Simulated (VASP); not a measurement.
# CsGeBr₃ in VASP 6.6.1, single-point calculation

INCAR

```
NSW = 0
NELM = 120
LASPH = .TRUE.
ISMEAR = 1
NBANDS = 30
SIGMA = 0.3
IBRION = -1
GGA = PE
EDIFF = 1E-7
LREAL = .FALSE.
ISIF = 2
LWAVE = .FALSE.
LCHARG = .FALSE.
ENCUT = 520
PREC = Accurate
```

KPOINTS

```
KPOINTS created by Atomic Simulation Environment
0
Gamma
4 4 4
0 0 0
```

POSCAR

```
Cs Ge Br
 1.0000000000000000
     3.9788867884865589    2.2972113584077603    3.3461538627000000
    -3.9788867884865589    2.2972113584077603    3.3461538627000000
     0.0000000000000000   -4.5944227168155205    3.3461538627000000
 Cs  Ge  Br
   1   1   3
Cartesian
  0.0000000000000000 -0.0000000000000000  0.0104674944696863
 -0.0000000000000000  0.0000000000000001  4.7819767285479458
 -1.8834967842599262 -1.0874373754102633  3.4819801559060561
 -0.0000000000000001  2.1748747508205271  3.4819801559060566
  1.8834967842599262 -1.0874373754102635  3.4819801559060561
```

The recommended PBE PAW datasets give the neutral cell 44 valence electrons.

Command

```
mpirun -np 1 vasp_std
```

OSZICAR

```
N       E                     dE             d eps       ncg     rms          rms(c)
DAV:   1     0.382353469104E+03    0.38235E+03   -0.19380E+04   976   0.186E+03
DAV:   2     0.378193881933E+02   -0.34453E+03   -0.32962E+03   936   0.484E+02
DAV:   3    -0.140771449659E+02   -0.51897E+02   -0.51101E+02   936   0.133E+02
DAV:   4    -0.162431308438E+02   -0.21660E+01   -0.21623E+01   974   0.342E+01
DAV:   5    -0.162892236238E+02   -0.46093E-01   -0.46086E-01   974   0.461E+00    0.546E+00
DAV:   6    -0.159493656926E+02    0.33986E+00   -0.57732E-01  1212   0.453E+00    0.335E+00
DAV:   7    -0.159299048223E+02    0.19461E-01   -0.25821E-01   946   0.220E+00    0.111E+00
DAV:   8    -0.159348060687E+02   -0.49012E-02   -0.29145E-02   964   0.134E+00    0.176E-01
DAV:   9    -0.159355306515E+02   -0.72458E-03   -0.30104E-03  1022   0.465E-01    0.761E-02
DAV:  10    -0.159358101561E+02   -0.27950E-03   -0.44387E-04   952   0.124E-01    0.394E-02
DAV:  11    -0.159358791468E+02   -0.68991E-04   -0.10995E-04   944   0.757E-02    0.101E-02
DAV:  12    -0.159358813113E+02   -0.21645E-05   -0.11658E-05  1036   0.197E-02    0.544E-03
DAV:  13    -0.159358818795E+02   -0.56817E-06   -0.17573E-06   908   0.769E-03    0.122E-03
DAV:  14    -0.159358818896E+02   -0.10150E-07   -0.86605E-08   768   0.231E-03
   1 F= -.15935882E+02 E0= -.15935988E+02  d E =0.319552E-03
```

From OUTCAR

```
k-points           NKPTS =     13   k-points in BZ     NKDIM =     13   number of bands    NBANDS=     30

   NELECT =      44.0000    total number of electrons

   dimension x,y,z NGX =    42 NGY =   42 NGZ =   42
   dimension x,y,z NGXF=    84 NGYF=   84 NGZF=   84

  energy-cutoff  :      520.00
  volume of cell :      183.51
      direct lattice vectors                 reciprocal lattice vectors
     3.978886788  2.297211358  3.346153863     0.125663289  0.072551734  0.099616858
    -3.978886788  2.297211358  3.346153863    -0.125663289  0.072551734  0.099616858
     0.000000000 -4.594422717  3.346153863     0.000000000 -0.145103467  0.099616858

 k-points in reciprocal lattice and weights: KPOINTS created by Atomic Simulation Env
   0.00000000  0.00000000  0.00000000       0.016
   0.25000000 -0.00000000  0.00000000       0.094
   0.50000000 -0.00000000  0.00000000       0.047
   0.25000000  0.25000000  0.00000000       0.094
   0.50000000  0.25000000 -0.00000000       0.188
  -0.25000000  0.25000000  0.00000000       0.094
   0.50000000  0.50000000  0.00000000       0.047
   0.25000000  0.25000000  0.25000000       0.031
   ...

 E-fermi :   1.5897

 k-point     1 :       0.0000    0.0000    0.0000
  band No.  band energies     occupation
      1     -23.5276      2.00000
      2     -23.5276      2.00000
      3     -23.5027      2.00000
      4     -23.5027      2.00000
      5     -23.4892      2.00000
      6     -20.1494      2.00000
      7     -13.9910      2.00000
      8     -13.2905      2.00000
      9     -13.2905      2.00000
     10      -6.9704      2.00000
     11      -6.9701      2.00000
     12      -6.9701      2.00000
     13      -5.9739      2.00000
     14      -3.4281      2.00000
     15      -3.4281      2.00000
     16      -2.7916      2.00000
     17      -1.1494      2.00000
     18      -1.1494      2.00000
     19      -0.9988      2.00000
     20      -0.8798      2.00000
     21      -0.8798      2.00000
     22      -0.8088      2.00000
     23       4.3907     -0.00000
     24       5.2661     -0.00000
     25       5.2661     -0.00000
     26       5.5071     -0.00000
     27       5.8635     -0.00000
     28       5.8635     -0.00000
     29       6.8826     -0.00000
     30       6.8871     -0.00000

 k-point     2 :       0.2500   -0.0000    0.0000
  band No.  band energies     occupation
      1     -23.5276      2.00000
      2     -23.5273      2.00000
      3     -23.5027      2.00000
      4     -23.5026      2.00000
      5     -23.4892      2.00000
      6     -20.1483      2.00000
      7     -13.9325      2.00000
      8     -13.3577      2.00000
      9     -13.2890      2.00000
     10      -6.9631      2.00000
     11      -6.9597      2.00000
     12      -6.9530      2.00000
     13      -6.2776      2.00000
     14      -3.3861      2.00000
     15      -3.3235      2.00000
     16      -2.2368      2.00000
     17      -1.2866      2.00000
     18      -1.2073      2.00000
     19      -1.0760      2.00000
     20      -1.0522      2.00000
     21      -0.9449      2.00000
     22      -0.6783      2.00000
     23       4.9546     -0.00000
     24       5.0727     -0.00000
     25       5.6937     -0.00000
     26       5.7362     -0.00000
     27       5.8244     -0.00000
     28       6.2438     -0.00000
     29       6.4622     -0.00000
     30       7.0130     -0.00000

 ...

  Total        1.1838911      1.1838911      1.1316737      0.0000000      0.0000000     -0.0000000
  in kB       10.3362410     10.3362410      9.8803447      0.0000000      0.0000000     -0.0000000
  external PRESSURE =      10.1842756 kB  Pullay stress =       0.0000000 kB

 POSITION                                       TOTAL-FORCE (eV/Angst)
 -----------------------------------------------------------------------------------
      0.00000      0.00000      0.01047         0.000000     -0.000000     -0.003789
      0.00000      0.00000      4.78198         0.000000     -0.000000      0.262818
     -1.88350     -1.08744      3.48198        -0.144232     -0.083272     -0.086343
      0.00000      2.17487      3.48198         0.000000      0.166544     -0.086343
      1.88350     -1.08744      3.48198         0.144232     -0.083272     -0.086343
 -----------------------------------------------------------------------------------
    total drift:                               -0.000000     -0.000003     -0.000368

  FREE ENERGIE OF THE ION-ELECTRON SYSTEM (eV)
  ---------------------------------------------------
  free  energy   TOTEN  =       -15.9358818896 eV

  energy  without entropy=      -15.9362014418  energy(sigma->0) =      -15.93598841
```

It converged. Results: gap between bands v and c on the k mesh 1.28 eV; least direct gap on the k mesh 1.28 eV; pressure 1.0 GPa; largest force 0.26 eV/Å. Band v is the last that the valence electrons fill when counted band by band, and c is the next.

On sound settings PBE gives a gap of 1.28 eV on its mesh and a pressure of 1.0 GPa for the intended cell.

The run took about 58 s on one core of a shared host (Intel Xeon Platinum 8488C) and held 0.29 GiB at most.
